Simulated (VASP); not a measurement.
# BaTi2Bi2O (P4/mmm) in VASP: a series of runs

The runs below take BaTi2Bi2O through single point, with PBEsol.

All numbers are computed with VASP 6.6.1; they aren't measurements. Logs are shortened: lines on timing, memory, paths and dates and some standing lists are left out, and cuts for length are marked.

### Step 1. The cell of the first run

The structure is tetragonal, space group P4/mmm (No. 123). Conventional cell: a = 4.115 Å, b = 4.115 Å, c = 8.707 Å, α = 90.00°, β = 90.00°, γ = 90.00°. Within 4.9 Å of Ba (site symmetry 4/mmm) lie 8 Bi at 3.65 Å and 4 Ba at 4.12 Å and 2 O at 4.35 Å and 8 Ti at 4.82 Å. Within 2.7 Å of Ti (site symmetry mmm) lie 2 O at 2.06 Å. Bi (site symmetry 4mm) has 4 Ti at 2.98 Å and 4 O at 3.62 Å and 4 Ba at 3.65 Å within 3.9 Å. O (site symmetry 4/mmm) has 4 Ti at 2.06 Å within 2.7 Å.

### Step 2. Single point, PBEsol

Input file INCAR:

```
PREC     = Accurate       # precision mode
ENCUT    = 520            # plane-wave cutoff, eV
EDIFF    = 1E-7           # SCF threshold, eV
ISMEAR   = 0              # smearing method
SIGMA    = 0.3            # smearing width, eV
LREAL    = False          # projectors in reciprocal space
LASPH    = True           # aspherical terms in the spheres
NELM     = 80             # most SCF steps
ALGO     = Normal         # electronic algorithm
ISIF     = 2              # what is computed and relaxed
LWAVE    = False          # write WAVECAR
LCHARG   = False          # write CHGCAR
GGA      = PS             # functional
NBANDS   = 44             # bands
```

Input file KPOINTS:

```
Automatic mesh
0
Gamma
  6 6 3
```

Input file POSCAR:

```
BaTi2Bi2O
1.0
    4.1153140000      0.0000000000      0.0000000000
    0.0000000000      4.1153140000      0.0000000000
    0.0000000000      0.0000000000      8.7072780000
Ba Ti Bi O
1 2 2 1
Direct
    0.5000000000      0.5000000000      0.5000000000
    0.0000000000      0.5000000000      0.0000000000
    0.5000000000      0.0000000000      0.0000000000
    0.0000000000      0.0000000000      0.2475640000
    0.0000000000      0.0000000000      0.7524360000
    0.5000000000      0.5000000000      0.0000000000
```

Potentials or basis: VASP PAW PBE potentials, release 64 (Ba_sv, Ti_sv, Bi_d, O).

Run with:

```console
$ cat potpaw_PBE.64/Ba_sv/POTCAR potpaw_PBE.64/Ti_sv/POTCAR potpaw_PBE.64/Bi_d/POTCAR potpaw_PBE.64/O/POTCAR > POTCAR
$ mpirun -np 1 vasp_std > vasp.out
```

OUTCAR:

```text
PREC = Accurate
   ENCUT = 520
   EDIFF = 1E-7
   ISMEAR = 0
   LREAL = False
   LASPH = True
   NELM = 80
   ISIF = 2
   GGA = PS

 ion  position               nearest neighbor table
   1  0.500  0.500  0.500-   4 3.65   5 3.65   4 3.65   5 3.65   4 3.65   5 3.65   4 3.65   5 3.65

   2  0.000  0.500  0.000-   6 2.06   6 2.06   3 2.91   3 2.91   3 2.91   3 2.91   5 2.98   4 2.98
                             5 2.98   4 2.98
   3  0.500  0.000  0.000-   6 2.06   6 2.06   2 2.91   2 2.91   2 2.91   2 2.91   5 2.98   4 2.98
                             5 2.98   4 2.98
   4  0.000  0.000  0.248-   2 2.98   3 2.98   2 2.98   3 2.98   1 3.65   1 3.65   1 3.65   1 3.65

   5  0.000  0.000  0.752-   2 2.98   3 2.98   2 2.98   3 2.98   1 3.65   1 3.65   1 3.65   1 3.65

   6  0.500  0.500  0.000-   2 2.06   3 2.06   3 2.06   2 2.06

  LATTYP: Found a simple tetragonal cell.
 ALAT       =     4.1153140000
 C/A-ratio  =     2.1158234827

  Lattice vectors:

 A1 = (   4.1153140000,   0.0000000000,   0.0000000000)
 A2 = (   0.0000000000,   4.1153140000,   0.0000000000)
 A3 = (   0.0000000000,   0.0000000000,   8.7072780000)

Analysis of symmetry for initial positions (statically):
=====================================================================
 Subroutine PRICEL returns:
 Original cell was already a primitive cell.

 Routine SETGRP: Setting up the symmetry group for a
 simple tetragonal supercell.

 Subroutine GETGRP returns: Found 16 space group operations
 (whereof 16 operations were pure point group operations)
 out of a pool of 16 trial point group operations.

The static configuration has the point symmetry D_4h.

Analysis of symmetry for dynamics (positions and initial velocities):
=====================================================================
 Subroutine PRICEL returns:
 Original cell was already a primitive cell.

 Routine SETGRP: Setting up the symmetry group for a
 simple tetragonal supercell.

 Subroutine GETGRP returns: Found 16 space group operations
 (whereof 16 operations were pure point group operations)
 out of a pool of 16 trial point group operations.

The dynamic configuration has the point symmetry D_4h.

 Subroutine INISYM returns: Found 16 space group operations
 (whereof 16 operations are pure point group operations),
 and found     1 'primitive' translations

----------------------------------------------------------------------------------------

                                     Primitive cell

  volume of cell :     147.4648

  direct lattice vectors                    reciprocal lattice vectors
     4.115314000  0.000000000  0.000000000     0.242994824  0.000000000  0.000000000
     0.000000000  4.115314000  0.000000000     0.000000000  0.242994824  0.000000000
     0.000000000  0.000000000  8.707278000     0.000000000  0.000000000  0.114846454

  length of vectors
     4.115314000  4.115314000  8.707278000     0.242994824  0.242994824  0.114846454

  position of ions in fractional coordinates (direct lattice)
     0.500000000  0.500000000  0.500000000
     0.000000000  0.500000000  0.000000000
     0.500000000  0.000000000  0.000000000
     0.000000000  0.000000000  0.247564000
     0.000000000  0.000000000  0.752436000
     0.500000000  0.500000000  0.000000000

  ion indices of the primitive-cell ions
   primitive index   ion index
                 1           1
                 2           2
                 3           3
                 4           4
                 5           5
                 6           6

----------------------------------------------------------------------------------------

 KPOINTS: Automatic mesh

Automatic generation of k-mesh.
 Grid dimensions read from file:
 generate k-points for:    6    6    3

 Generating k-lattice:

  Cartesian coordinates                     Fractional coordinates (reciprocal lattice)
     0.040499137  0.000000000  0.000000000     0.166666667  0.000000000  0.000000000
     0.000000000  0.040499137  0.000000000     0.000000000  0.166666667  0.000000000
     0.000000000  0.000000000  0.038282151     0.000000000  0.000000000  0.333333333

  Length of vectors
     0.040499137  0.040499137  0.038282151

  Shift w.r.t. Gamma in fractional coordinates (k-lattice)
     0.000000000  0.000000000  0.000000000

 Subroutine IBZKPT returns following result:
 ===========================================

 Found     20 irreducible k-points:

 Following reciprocal coordinates:
            Coordinates               Weight
  0.000000  0.000000  0.000000      1.000000
  0.166667  0.000000  0.000000      4.000000
  0.333333  0.000000  0.000000      4.000000
  0.500000  0.000000  0.000000      2.000000
  0.166667  0.166667  0.000000      4.000000
  0.333333  0.166667  0.000000      8.000000
[... 12 lines left out ...]
  0.500000  0.333333  0.333333      8.000000
  0.500000  0.500000  0.333333      2.000000
   k-points           NKPTS =     20   k-points in BZ     NKDIM =     20   number of bands    NBANDS=     44
   number of dos      NEDOS =    301   number of ions     NIONS =      6
   total plane-waves  NPLWV =  71680
   dimension x,y,z NGX =    32 NGY =   32 NGZ =   70
   dimension x,y,z NGXF=    64 NGYF=   64 NGZF=  140
   ions per type =               1   2   2   1
   NGX,Y,Z   is equivalent  to a cutoff of  12.93, 12.93, 13.36 a.u.
   NGXF,Y,Z  is equivalent  to a cutoff of  25.85, 25.85, 26.73 a.u.
 SYSTEM =  unknown system
   PREC   = accura    normal or accurate (medium, high low for compatibility)
   ISTART =      0    job   : 0-new  1-cont  2-samecut
   ICHARG =      2    charge: 1-file 2-atom 10-const
   ISPIN  =      1    spin polarized calculation?
   LNONCOLLINEAR =      F non collinear calculations
   LSORBIT =      F    spin-orbit coupling
   LASPH  =      T    aspherical Exc in radial PAW
   ENCUT  =  520.0 eV  38.22 Ry    6.18 a.u.   7.65  7.65 16.19*2*pi/ulx,y,z
   NELM   =     80;   NELMIN=  2; NELMDL= -5     # of ELM steps
   EDIFF  = 0.1E-06   stopping-criterion for ELM
   LREAL  =      F    real-space projection
   EDIFFG = 0.1E-05   stopping-criterion for IOM
   NSW    =      0    number of steps for IOM
   IBRION =     -1    ionic relax: 0-MD 1-quasi-New 2-CG
   NFREE  =      0    steps in history (QN), initial steepest desc. (CG)
   ISIF   =      2    stress and relaxation
   ISYM   =      2    0-nonsym 1-usesym 2-fastsym
   POTIM  = 0.5000    time-step for ionic-motion
   TEBEG  =    0.0;   TEEND  =   0.0 temperature during run
   PSTRESS=    0.0 pullay stress
   NELECT =      70.0000    total number of electrons
   NUPDOWN=      -1.0000    fix difference up-down
   EMIN   =  10.00;   EMAX   =-10.00  energy-range for DOS
   EFERMI =   0.00;   METHOD = LEGACY
   ISMEAR =     0;   SIGMA  =   0.30  broadening in eV -4-tet -1-fermi 0-gaus
   EFERMI_NEDOS =   21; number of points for ismear=-14 and -15
   IALGO  =     38    algorithm
   IMIX   =      4    mixing-type and parameters
     AMIX     =   0.40;   BMIX     =  1.00
     AMIX_MAG =   1.60;   BMIX_MAG =  1.00
  volume/ion in A,a.u.               =      24.58       165.86
  Fermi-wavevector in a.u.,A,eV,Ry     =   1.277060  2.413294 22.189509  1.630883
  Thomas-Fermi vector in A             =   2.409681
   LORBIT       =      0    0 simple, 1 ext, 2 COOP (PROOUT), +10 PAW based schemes
   GGA     = PS    functional components
   LHFCALC =     F    Hartree Fock is set to
   AEXX    =    0.0000 exact exchange contribution
   IVDW    =     0    specifies the selected vdW correction
   LEPSILON=     F    determine dielectric tensor
   LRPA    =     F    only Hartree local field effects (RPA)
 non-spin polarized calculation
 Gauss-broadening in eV      SIGMA  =   0.30
  energy-cutoff  :      520.00
  volume of cell :      147.46
 maximum number of plane-waves:      3992
 NGX is ok and might be reduce to    32
   NGX = 15   NGY = 15   NGZ = 33

 number of electron      69.9999999 magnetization

 Free energy of the ion-electron system (eV)
  ---------------------------------------------------
  ext. energy  EPLUGINS =         0.00000000
  ---------------------------------------------------
  free energy    TOTEN  =       -40.38489527 eV

  energy without entropy =      -40.22662780  energy(sigma->0) =      -40.30576153

 E-fermi :   6.4600     XC(G=0): -10.2168

 val. band max:        6.4171101677   @ k =   0.0000   0.0000   0.0000
 cond. band min:       6.5031747191   @ k =   0.5000   0.1667   0.3333
 fundamental gap:      0.0860645514
 Fermi energy:         6.4600464381

 k-point     1 :       0.0000    0.0000    0.0000
  band No.  band energies     occupation
      1     -50.8491      2.00000
      2     -50.7613      2.00000
      3     -27.3745      2.00000
      4     -27.3745      2.00000
      5     -27.3578      2.00000
      6     -27.2742      2.00000
[... 36 lines left out ...]
     43       8.2048      0.00000
     44       8.4656      0.00000

 k-point     2 :       0.1667    0.0000    0.0000
  band No.  band energies     occupation
      1     -50.8431      2.00000
      2     -50.7671      2.00000
      3     -27.3726      2.00000
      4     -27.3604      2.00000
      5     -27.3519      2.00000
      6     -27.2796      2.00000
[... 36 lines left out ...]
     43       8.3419      0.00000
     44       8.4585      0.00000

 k-point     3 :       0.3333    0.0000    0.0000
  band No.  band energies     occupation
      1     -50.8268      2.00000
      2     -50.7829      2.00000
      3     -27.3678      2.00000
      4     -27.3361      2.00000
      5     -27.3291      2.00000
      6     -27.2943      2.00000
[... 788 lines left out ...]
     43       8.7114      0.00000
     44       9.2746      0.00000

 k-point    20 :       0.5000    0.5000    0.3333
  band No.  band energies     occupation
      1     -50.8041      2.00000
      2     -50.8041      2.00000
      3     -27.6437      2.00000
      4     -27.3137      2.00000
      5     -27.3137      2.00000
      6     -27.1524      2.00000
[... 36 lines left out ...]
     43       8.5248      0.00000
     44       9.7003      0.00000

------------------------ aborting loop because EDIFF is reached ----------------------------------------

  FORCE on cell =-STRESS in cart. coord.  units (eV):
  Direction    XX          YY          ZZ          XY          YZ          ZX
  --------------------------------------------------------------------------------------
  -------------------------------------------------------------------------------------
  Total       -3.3020557     -3.3020557     -3.0478806      0.0000000      0.0000000     -0.0000000
  in kB      -35.8762143    -35.8762143    -33.1146494      0.0000000      0.0000000     -0.0000000
  external PRESSURE =     -34.9556926 kB  Pullay stress =       0.0000000 kB

 VOLUME and BASIS-vectors are now :
 -----------------------------------------------------------------------------
  energy-cutoff  :      520.00
  volume of cell :      147.46
      direct lattice vectors                 reciprocal lattice vectors
     4.115314000  0.000000000  0.000000000     0.242994824  0.000000000  0.000000000
     0.000000000  4.115314000  0.000000000     0.000000000  0.242994824  0.000000000
     0.000000000  0.000000000  8.707278000     0.000000000  0.000000000  0.114846454

 POSITION                                       TOTAL-FORCE (eV/Angst)
 -----------------------------------------------------------------------------------
      2.05766      2.05766      4.35364         0.000000     -0.000000     -0.000000
      0.00000      2.05766      0.00000         0.000000     -0.000000     -0.000000
      2.05766      0.00000      0.00000         0.000000     -0.000000     -0.000000
      0.00000      0.00000      2.15561         0.000000      0.000000     -0.223415
      0.00000      0.00000      6.55167         0.000000      0.000000      0.223415
      2.05766      2.05766      0.00000         0.000000     -0.000000     -0.000000
 -----------------------------------------------------------------------------------
    total drift:                                0.000000      0.000000     -0.000000

  FREE ENERGIE OF THE ION-ELECTRON SYSTEM (eV)
  ---------------------------------------------------
  free  energy   TOTEN  =       -40.3848952669 eV

  energy  without entropy=      -40.2266277992  energy(sigma->0) =      -40.30576153
```

Run time: 3.8 min. Hardware: 1 thread of Intel Xeon 8259CL, shared host; peak memory 0.34 GiB.

What came out:

```
Free energy            : -40.3849 eV
Pressure               : -3.5 GPa
Largest force          : 0.223 eV/Å
Band gap on the k mesh : zero (bands 35 and 36 overlap by 0.54 eV)
```

Forces in eV/Å, atoms in the order of the input:
```
Ba   0.000  0.000  0.000
Ti   0.000  0.000  0.000
Ti   0.000  0.000  0.000
Bi   0.000  0.000 -0.223
Bi   0.000  0.000  0.223
O    0.000  0.000  0.000
```

Caveat: the cell stands under tension; so wide a smearing shifts energies and pressures; the PAW data sets were made with another functional, which shifts forces and pressure a little; spin-orbit coupling is left out, which moves the levels of the heavy elements.

### Step 3. Single point, PBEsol

Input file INCAR:

```
SYSTEM = BaTi2Bi2O
ALGO = Normal
EDIFF = 1E-6
ENCUT = 520
GGA = PS
ISIF = 2
ISMEAR = 0
LASPH = .True.
LCHARG = .False.
LREAL = .False.
LWAVE = .False.
NBANDS = 44
NELM = 80
PREC = Accurate
SIGMA = 0.2
```

Input file KPOINTS:

```
k-points
0
Gamma
  6 6 3
  0 0 0
```

POSCAR is that of step 2.

Potentials or basis: VASP PAW PBE potentials, release 64 (Ba_sv, Ti_sv, Bi_d, O).

Run with:

```console
$ cat potpaw_PBE.64/Ba_sv/POTCAR potpaw_PBE.64/Ti_sv/POTCAR potpaw_PBE.64/Bi_d/POTCAR potpaw_PBE.64/O/POTCAR > POTCAR
$ mpirun -np 1 vasp_std > vasp.out
```

OUTCAR:

```text
SYSTEM = BaTi2Bi2O
   EDIFF = 1E-6
   ENCUT = 520
   GGA = PS
   ISIF = 2
   ISMEAR = 0
   LASPH = .True.
   LREAL = .False.
   NELM = 80
   PREC = Accurate

 ion  position               nearest neighbor table
   1  0.500  0.500  0.500-   4 3.65   5 3.65   4 3.65   5 3.65   4 3.65   5 3.65   4 3.65   5 3.65

   2  0.000  0.500  0.000-   6 2.06   6 2.06   3 2.91   3 2.91   3 2.91   3 2.91   5 2.98   4 2.98
                             5 2.98   4 2.98
[... 1148 lines left out ...]
  -------------------------------------------------------------------------------------
  Total       -3.4132866     -3.4132866     -3.0040494      0.0000000      0.0000000      0.0000000
  in kB      -37.0847168    -37.0847168    -32.6384317      0.0000000      0.0000000      0.0000000
  external PRESSURE =     -35.6026218 kB  Pullay stress =       0.0000000 kB

 VOLUME and BASIS-vectors are now :
 -----------------------------------------------------------------------------
  energy-cutoff  :      520.00
  volume of cell :      147.46
      direct lattice vectors                 reciprocal lattice vectors
     4.115314000  0.000000000  0.000000000     0.242994824  0.000000000  0.000000000
     0.000000000  4.115314000  0.000000000     0.000000000  0.242994824  0.000000000
     0.000000000  0.000000000  8.707278000     0.000000000  0.000000000  0.114846454

 POSITION                                       TOTAL-FORCE (eV/Angst)
 -----------------------------------------------------------------------------------
      2.05766      2.05766      4.35364         0.000000     -0.000000      0.000000
      0.00000      2.05766      0.00000         0.000000     -0.000000      0.000000
      2.05766      0.00000      0.00000         0.000000     -0.000000      0.000000
      0.00000      0.00000      2.15561         0.000000     -0.000000     -0.222857
      0.00000      0.00000      6.55167        -0.000000      0.000000      0.222857
      2.05766      2.05766      0.00000         0.000000     -0.000000      0.000000
 -----------------------------------------------------------------------------------
    total drift:                                0.000000      0.000000     -0.000000

  FREE ENERGIE OF THE ION-ELECTRON SYSTEM (eV)
  ---------------------------------------------------
  free  energy   TOTEN  =       -40.3414093951 eV

  energy  without entropy=      -40.2724438346  energy(sigma->0) =      -40.30692661
```

OSZICAR:

```text
N       E                     dE             d eps       ncg     rms          rms(c)
DAV:   1     0.930665313078E+03    0.93067E+03   -0.34836E+04  1760   0.184E+03
DAV:   2     0.960793471049E+02   -0.83459E+03   -0.81438E+03  1792   0.546E+02
DAV:   3    -0.356934087439E+02   -0.13177E+03   -0.12890E+03  2708   0.212E+02
DAV:   4    -0.456528673906E+02   -0.99595E+01   -0.98628E+01  2808   0.512E+01
DAV:   5    -0.462920775768E+02   -0.63921E+00   -0.63827E+00  2608   0.953E+00    0.182E+01
DAV:   6    -0.435871779900E+02    0.27049E+01   -0.68904E+01  2568   0.378E+01    0.134E+01
DAV:   7    -0.406523057650E+02    0.29349E+01   -0.25386E+01  2372   0.245E+01    0.612E+00
DAV:   8    -0.404029547690E+02    0.24935E+00   -0.21213E+00  2200   0.656E+00    0.253E+00
DAV:   9    -0.403701079835E+02    0.32847E-01   -0.95831E-01  2496   0.458E+00    0.179E+00
DAV:  10    -0.403411162681E+02    0.28992E-01   -0.19484E-01  2376   0.238E+00    0.662E-01
DAV:  11    -0.403414453898E+02   -0.32912E-03   -0.22445E-02  2432   0.737E-01    0.217E-01
DAV:  12    -0.403414299260E+02    0.15464E-04   -0.30560E-03  2572   0.254E-01    0.451E-02
DAV:  13    -0.403413940672E+02    0.35859E-04   -0.22581E-04  2384   0.886E-02    0.252E-02
DAV:  14    -0.403414092670E+02   -0.15200E-04   -0.42278E-05  2480   0.349E-02    0.558E-03
DAV:  15    -0.403414093951E+02   -0.12803E-06   -0.60774E-06  2136   0.135E-02
   1 F= -.40341409E+02 E0= -.40306927E+02  d E =-.689656E-01
```

Run time: 4.3 min. Hardware: 1 thread of Intel Xeon 8259CL, shared host; peak memory 0.34 GiB.

Results:

| Property | Result |
| --- | --- |
| Free energy | -40.3414 eV |
| Pressure | -3.6 GPa |
| Largest force | 0.223 eV/Å |
| Band gap on the k mesh | zero (bands 35 and 36 overlap by 0.54 eV) |

Forces in eV/Å, atoms in the order of the input:
```
Ba   0.000  0.000  0.000
Ti   0.000  0.000  0.000
Ti   0.000  0.000  0.000
Bi   0.000  0.000 -0.223
Bi   0.000  0.000  0.223
O    0.000  0.000  0.000
```

Caveat: the cell stands under tension; the PAW data sets were made with another functional, which shifts forces and pressure a little; spin-orbit coupling is left out, which moves the levels of the heavy elements.

(Continued in part 2 of 2.)
